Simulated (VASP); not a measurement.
**Vibrations of SnSb2Te4: a test of the settings**

How far do the zone-centre frequencies of SnSb2Te4 depend on the numerical settings? The starting structure is a measured crystal structure from the Crystallography Open Database.

Program: VASP 6.6.1. Level of theory: Kohn-Sham DFT with plane waves and PAW; LDA. Results are calculated unless marked as measured.

## Step 1: The structure

Symmetry: R-3m, No. 166, trigonal system. Conventional cell: a = 4.310 Å, b = 4.310 Å, c = 41.700 Å, α = 90.00°, β = 90.00°, γ = 120.00°. Te has 3 Sb at 3.23 Å and 3 Sn at 3.23 Å nearest. Nearest to Te lie 3 Te at 3.03 Å and 3 Sb at 3.18 Å. Sb has 6 Te at 3.18 to 3.23 Å nearest. Nearest to Sn lie 6 Te at 3.23 Å. Farther neighbours and most contacts between anions are not listed.

Structure file:

```
Te Sb Sn
1.0
     2.15500    3.73257    0.00000
    -2.15500    3.73257    0.00000
     0.00000   -2.48838   13.90000
Te Sb Sn
4 2 1
Cartesian
  0.0000 4.9768 2.0572
  0.0000 0.0000 11.8428
  0.0000 4.9768 7.8118
  0.0000 0.0000 6.0882
  0.0000 2.4884 9.7856
  0.0000 2.4884 4.1144
  0.0000 0.0000 0.0000
```

## Step 2: Reference modes

The cell comes from a relaxation at this level, not shown (214.64 Å³).

Contents of INCAR:

```
SYSTEM = SnSb2Te4
PREC = Accurate
ENCUT = 450
EDIFF = 1E-08
NELM = 100
ISMEAR = 0
SIGMA = 0.05
LREAL = .FALSE.
ALGO = Normal
GGA = CA
NBANDS = 31
LORBIT = 11
LWAVE = .FALSE.
LCHARG = .FALSE.
KPAR = 8
IBRION = 6
NFREE = 2
POTIM = 0.015
NSW = 1
ISIF = 2
```

Contents of POSCAR:

```
SnSb2Te4
1.0
    2.1483354741      3.7210261929      0.0000000000
   -2.1483354741      3.7210261929      0.0000000000
    0.0000000000     -2.4806841286     13.4248561367
Te Sb Sn
4 2 1
Direct
    0.7127625032      0.7127625032      0.1382875095
    0.2872374968      0.2872374968      0.8617124905
    0.8644465615      0.8644465615      0.5933396845
    0.1355534385      0.1355534385      0.4066603155
    0.5725949920      0.5725949920      0.7177849760
    0.4274050080      0.4274050080      0.2822150240
    0.0000000000      0.0000000000      0.0000000000
```

Contents of KPOINTS:

```
Automatic mesh
0
Gamma
8 8 8
0 0 0
```

Potentials, in the order of the species: Te, Sb and Sn_d (LDA family, release 64).

The run is started by

```bash
> mpirun -np 8 vasp_std
```

The program printed:

```text
[banner, memory and clock lines left out]
running    8 mpi-ranks, on    1 nodes
 distrk:  each k-point on    1 cores,    8 groups
 distr:  one band on    1 cores,    1 groups

 POSCAR found type information on POSCAR TeSbSn
 POSCAR found :  3 types and       7 ions
|                                                                             |
|           W    W    AA    RRRRR   N    N  II  N    N   GGGG   !!!           |
|           W    W   A  A   R    R  NN   N  II  NN   N  G    G  !!!           |
|           W    W  A    A  R    R  N N  N  II  N N  N  G       !!!           |
|           W WW W  AAAAAA  RRRRR   N  N N  II  N  N N  G  GGG   !            |
|           WW  WW  A    A  R   R   N   NN  II  N   NN  G    G                |
|           W    W  A    A  R    R  N    N  II  N    N   GGGG   !!!           |
|                                                                             |
|     For optimal performance we recommend to set                             |
|       NCORE = 2 up to number-of-cores-per-socket                            |
|     NCORE specifies how many cores store one orbital (NPAR=cpu/NCORE).      |
|     This setting can greatly improve the performance of VASP for DFT.       |
|     The default, NCORE=1 might be grossly inefficient on modern             |
|     multi-core architectures or massively parallel machines. Do your        |
|     Unfortunately you need to use the default for GW and RPA                |
|     calculations (for HF NCORE is supported but not extensively tested      |
|     yet).                                                                   |
|                                                                             |

 LDA part: xc-table for (Slater(with rela. corr.)+CA(PZ))
 , standard interpolation
 POSCAR, INCAR and KPOINTS ok, starting setup
 FFT: planning ... GRIDC
 FFT: planning ... GRID_SOFT
 FFT: planning ... GRID
 WAVECAR not read
 entering main loop
       N       E                     dE             d eps       ncg     rms          rms(c)
DAV:   1     0.327102200508E+03    0.32710E+03   -0.16959E+04  4038   0.127E+03
DAV:   2     0.969781938729E+01   -0.31740E+03   -0.30435E+03  4447   0.285E+02
DAV:   3    -0.287041815180E+02   -0.38402E+02   -0.36391E+02  5023   0.106E+02
DAV:   4    -0.305950120312E+02   -0.18908E+01   -0.18536E+01  4977   0.250E+01
DAV:   5    -0.306707356765E+02   -0.75724E-01   -0.75612E-01  5875   0.530E+00    0.112E+01
DAV:   6    -0.304770092215E+02    0.19373E+00   -0.27624E-01  5133   0.295E+00    0.727E+00
DAV:   7    -0.304785901919E+02   -0.15810E-02   -0.29663E-01  4599   0.227E+00    0.971E-01
DAV:   8    -0.304657922634E+02    0.12798E-01   -0.33229E-02  4893   0.109E+00    0.752E-01
DAV:   9    -0.304645401363E+02    0.12521E-02   -0.96180E-03  4769   0.460E-01    0.471E-01
DAV:  10    -0.304646192500E+02   -0.79114E-04   -0.35035E-03  4994   0.221E-01    0.927E-02
DAV:  11    -0.304645954435E+02    0.23807E-04   -0.20707E-04  4765   0.816E-02    0.843E-02
DAV:  12    -0.304645947091E+02    0.73441E-06   -0.57576E-05  4929   0.394E-02    0.532E-02
DAV:  13    -0.304645935299E+02    0.11792E-05   -0.92965E-06  4638   0.140E-02    0.810E-03
DAV:  14    -0.304645938590E+02   -0.32909E-06   -0.38215E-06  5254   0.744E-03    0.863E-03
DAV:  15    -0.304645938135E+02    0.45469E-07   -0.10367E-06  4753   0.534E-03    0.317E-03
DAV:  16    -0.304645937836E+02    0.29896E-07   -0.13562E-07  4775   0.224E-03    0.918E-04
DAV:  17    -0.304645937858E+02   -0.22269E-08   -0.51415E-08  4439   0.112E-03
   1 F= -.30464594E+02 E0= -.30464570E+02  d E =-.475501E-04
[... from here on, the cycles between the ionic steps are left out ...]
   2 F= -.30464216E+02 E0= -.30464193E+02  d E =-.474907E-04
   3 F= -.30464216E+02 E0= -.30464193E+02  d E =-.474921E-04
   4 F= -.30464070E+02 E0= -.30464048E+02  d E =-.434885E-04
   5 F= -.30464120E+02 E0= -.30464095E+02  d E =-.496659E-04
   6 F= -.30464194E+02 E0= -.30464170E+02  d E =-.477552E-04
   7 F= -.30464194E+02 E0= -.30464170E+02  d E =-.477548E-04
   8 F= -.30463994E+02 E0= -.30463968E+02  d E =-.514627E-04
   9 F= -.30463948E+02 E0= -.30463927E+02  d E =-.416523E-04
  10 F= -.30464316E+02 E0= -.30464292E+02  d E =-.481560E-04
  11 F= -.30464316E+02 E0= -.30464292E+02  d E =-.481557E-04
  12 F= -.30463802E+02 E0= -.30463782E+02  d E =-.393344E-04
  13 F= -.30463747E+02 E0= -.30463722E+02  d E =-.491897E-04
  14 F= -.30464340E+02 E0= -.30464316E+02  d E =-.475881E-04
  15 F= -.30464340E+02 E0= -.30464316E+02  d E =-.475932E-04
  16 F= -.30464033E+02 E0= -.30464010E+02  d E =-.470046E-04
 Finite differences progress:
  Degree of freedom:   8/  8
  Displacement:        1/  2
  Total:              15/ 16
 bond charge predicted
       N       E                     dE             d eps       ncg     rms          rms(c)
DAV:   1    -0.304522213296E+02    0.11812E-01   -0.44632E+00  4886   0.733E+00    0.440E-01
DAV:   2    -0.304638780311E+02   -0.11657E-01   -0.12611E-01  5763   0.168E+00    0.158E-01
DAV:   3    -0.304640525088E+02   -0.17448E-03   -0.29315E-03  4353   0.311E-01    0.149E-01
DAV:   4    -0.304640488259E+02    0.36829E-05   -0.13728E-04  5628   0.697E-02    0.131E-01
DAV:   5    -0.304640398457E+02    0.89803E-05   -0.33857E-05  4522   0.249E-02    0.421E-02
DAV:   6    -0.304640353098E+02    0.45359E-05   -0.23925E-05  5568   0.380E-02    0.432E-02
DAV:   7    -0.304640343957E+02    0.91404E-06   -0.31234E-06  4640   0.878E-03    0.355E-02
DAV:   8    -0.304640342292E+02    0.16650E-06   -0.41206E-07  5203   0.287E-03    0.316E-02
DAV:   9    -0.304640339555E+02    0.27369E-06   -0.12133E-07  5521   0.246E-03    0.252E-02
DAV:  10    -0.304640332869E+02    0.66860E-06   -0.12855E-06  5905   0.540E-03    0.567E-03
DAV:  11    -0.304640333066E+02   -0.19655E-07   -0.36945E-07  4443   0.245E-03    0.320E-03
DAV:  12    -0.304640332989E+02    0.76775E-08   -0.78181E-09  3101   0.625E-04
  17 F= -.30464033E+02 E0= -.30464010E+02  d E =-.470023E-04
 Finite differences progress:
  Degree of freedom:   8/  8
  Displacement:        2/  2
  Total:              16/ 16
```

Elapsed: 11 min, on 8 MPI ranks of Intel Xeon 6975P-C (Granite Rapids), shared host; peak memory 15 GiB.

Lines that name or quote the potential files are left out of all logs, and their timing lines are given in words.

[end of part 1 of 3]

[Lines on the potential files, build, host, timing and source positions are cut from VASP's logs without a mark.]

[Logs are printed without paths, hosts, clocks, repeated set-up lines and the standing remarks that a program may print on its own settings, such as how far it seeks lower states.]

[Hosts, paths, dates, database ids (printed as entryN), source tags and the programs' standing remarks are cut or masked in the printed files.]
